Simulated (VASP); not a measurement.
**RbMgF3: NMR shieldings**

Wanted: the shieldings and field gradients at the nuclei of RbMgF3. The cell has space group Pm-3m, a computed entry that need not be the common form of this compound. The start is a computed cell from the Materials Project.

Calculated with VASP 6.6.1; LDA; plane waves and PAW (Rb_sv, Mg, F), in the first sound run; inputs show where later runs differ.

Report form: the programs' logs are mostly left out.

## 1. Set-up

It takes space group Pm-3m (No. 221, cubic). The conventional cell has a = 4.057 Å, b = 4.057 Å, c = 4.057 Å, α = 90.00°, β = 90.00°, γ = 90.00°. Nearest to Rb lie 12 F at 2.87 Å. Nearest to Mg lie 6 F at 2.03 Å. Nearest to F lie 2 Mg at 2.03 Å and 4 Rb at 2.87 Å. Farther neighbours and most contacts between anions are not listed.

As a file:

```cif
data_structure
_symmetry_space_group_name_H-M 'Pm-3m'
_symmetry_Int_Tables_number 221
_cell_length_a 4.0569
_cell_length_b 4.0569
_cell_length_c 4.0569
_cell_angle_alpha 90.000
_cell_angle_beta 90.000
_cell_angle_gamma 90.000
_cell_volume 66.77
loop_
_atom_site_label
_atom_site_type_symbol
_atom_site_symmetry_multiplicity
_atom_site_Wyckoff_symbol
_atom_site_fract_x
_atom_site_fract_y
_atom_site_fract_z
_atom_site_occupancy
Rb1 Rb 1 a 0.00000 0.00000 0.00000 1
Mg1 Mg 1 b 0.50000 0.50000 0.50000 1
F1 F 3 c 0.50000 0.50000 0.00000 1
```

## 2. Ground state

Linear response needs an insulator, so the gap is checked first.

INCAR reads:

```
SYSTEM = RbMgF3
PREC = Accurate
ENCUT = 520
EDIFF = 1E-07
NELM = 100
ISMEAR = 0
SIGMA = 0.01
LREAL = .FALSE.
ALGO = Normal
GGA = CA
NBANDS = 22
LORBIT = 11
LWAVE = .FALSE.
LCHARG = .FALSE.
KPAR = 2
```

POSCAR reads:

```
RbMgF3
1.0
    4.0569340000      0.0000000000      0.0000000000
    0.0000000000      4.0569340000      0.0000000000
    0.0000000000      0.0000000000      4.0569340000
Rb Mg F
1 1 3
Direct
    0.0000000000      0.0000000000      0.0000000000
    0.5000000000      0.5000000000      0.5000000000
    0.5000000000      0.5000000000      0.0000000000
    0.5000000000      0.0000000000      0.5000000000
    0.0000000000      0.5000000000      0.5000000000
```

KPOINTS reads:

```
Automatic mesh
0
Gamma
5 5 5
0 0 0
```

Potentials, in the order of the species: Rb_sv, Mg and F (PBE family, release 64).

The run is started by

```console
mpirun -np 2 vasp_std
```

Wall time 12 s (2 MPI ranks of AMD EPYC 7R43, shared host); peak memory 0.22 GiB; 23 s of CPU time.

The gap is read on the k-mesh alone, so it is an upper bound where the band edges lie off the mesh. The PAW data sets were made with PBE, though LDA sets exist; this is a small mismatch.

A gap read on the k-mesh alone can miss the band edges.

Numbers from this step:

* free energy (TOTEN): -26.83 eV
* Fermi energy: -1.913 eV
* pressure: -4.428 GPa
* gap on the k-mesh: 7.074 eV
* least direct gap on the k-mesh: 7.178 eV

The cell has a gap of 7.07 eV on this mesh and a pressure of -4.4 GPa, which holds the misfit of the given cell and coordinates with this functional, and any error of cutoff, mesh and data sets. Spin-orbit coupling is left out, which can shift or reorder these edges.

## 3. Shielding tensors

This step: chemical shifts by linear response (GIPAW), LDA; plane waves and PAW (Rb_sv, Mg, F) (VASP 6.6.1).

LCHIMAG computes the induced currents by linear response. It needs tightly converged orbitals and a cutoff well above the default; LEFG adds the field gradients at no cost.

INCAR reads:

```
SYSTEM = RbMgF3
PREC = Accurate
ENCUT = 560
EDIFF = 1E-09
NELM = 100
ISMEAR = 0
SIGMA = 0.01
LREAL = .FALSE.
ALGO = Normal
GGA = CA
NBANDS = 22
LWAVE = .FALSE.
LCHARG = .FALSE.
KPAR = 2
LCHIMAG = .TRUE.
LEFG = .TRUE.
DQ = 0.001
ICHIBARE = 1
LNMR_SYM_RED = .TRUE.
```

POSCAR is that of step 2.

KPOINTS reads:

```
Automatic mesh
0
Gamma
6 6 6
0 0 0
```

The projector-augmented-wave data sets are Rb_sv, Mg and F (LDA family, release 64).

The run is started by

```console
mpirun -np 2 vasp_std
```

Elapsed: 10 min, on 2 MPI ranks; peak memory 0.52 GiB; 20 min of CPU time.

This step gave:

* Fermi energy: -1.855 eV
* pressure: -4.939 GPa
* gap on the k-mesh: 6.993 eV
* least direct gap on the k-mesh: 7.159 eV

Valence and core; the G = 0 term is that of a spherical sample. NMR shielding, by row:

```
atom  isotropic shielding (ppm)  span (ppm)  skew  isotropic shielding without the G = 0 term (ppm)
 Rb1                       3027           0     -                                              3017
 Mg2                      572.2           0     -                                             561.5
  F3                      304.2       17.98    -1                                             293.6
  F4                      304.2       17.98    -1                                             293.6
  F5                      304.2       17.98    -1                                             293.6
```

Electric field gradients, by row:

| atom | Vxx (V/Å²) | Vyy (V/Å²) | Vzz (V/Å²) | asymmetry |
| --- | --- | --- | --- | --- |
| Rb1 | 0 | 0 | 0 | - |
| Mg2 | 0 | 0 | 0 | - |
| F3 | -27.8 | -27.8 | 55.59 | 0 |
| F4 | -27.8 | -27.8 | 55.59 | 0 |
| F5 | -27.8 | -27.8 | 55.59 | 0 |

## 4. Outcome

```
Rb, isotropic shielding : 3027.3 ppm
Mg, isotropic shielding : 572.2 ppm
F, isotropic shielding  : 304.2 ppm
```

In words: At LDA the isotropic shieldings are Rb 3027.3 ppm; Mg 572.2 ppm; F 304.2 ppm. The widest tensor is that of F3, with a span (largest less smallest principal value) of 18.0 ppm. The largest field gradient is Vzz = 55.6 V/Å² at F3. Shifts were not obtained, since a shift is the shielding of a reference compound, computed alike, less these values. The G = 0 term is the part set by the sample's shape, taken here for a sphere. Spin-orbit effects on the shifts of and near heavy atoms are left out. No finer mesh was run. The cell has space group Pm-3m, a computed entry that need not be the common form of this compound. The given cell is kept, although it stands at -4.9 GPa at LDA and ENCUT = 560 eV, which holds the mismatch of the given cell with this functional and any basis-set error.

[Lines on the potential files, build, host, timing and source positions are cut from VASP's logs without a mark.]

[Logs are printed without paths, hosts, clocks, repeated set-up lines and the standing remarks that a program may print on its own settings, such as how far it seeks lower states.]

[Hosts, paths, dates, database ids (printed as entryN), source tags and the programs' standing remarks are cut or masked in the printed files.]
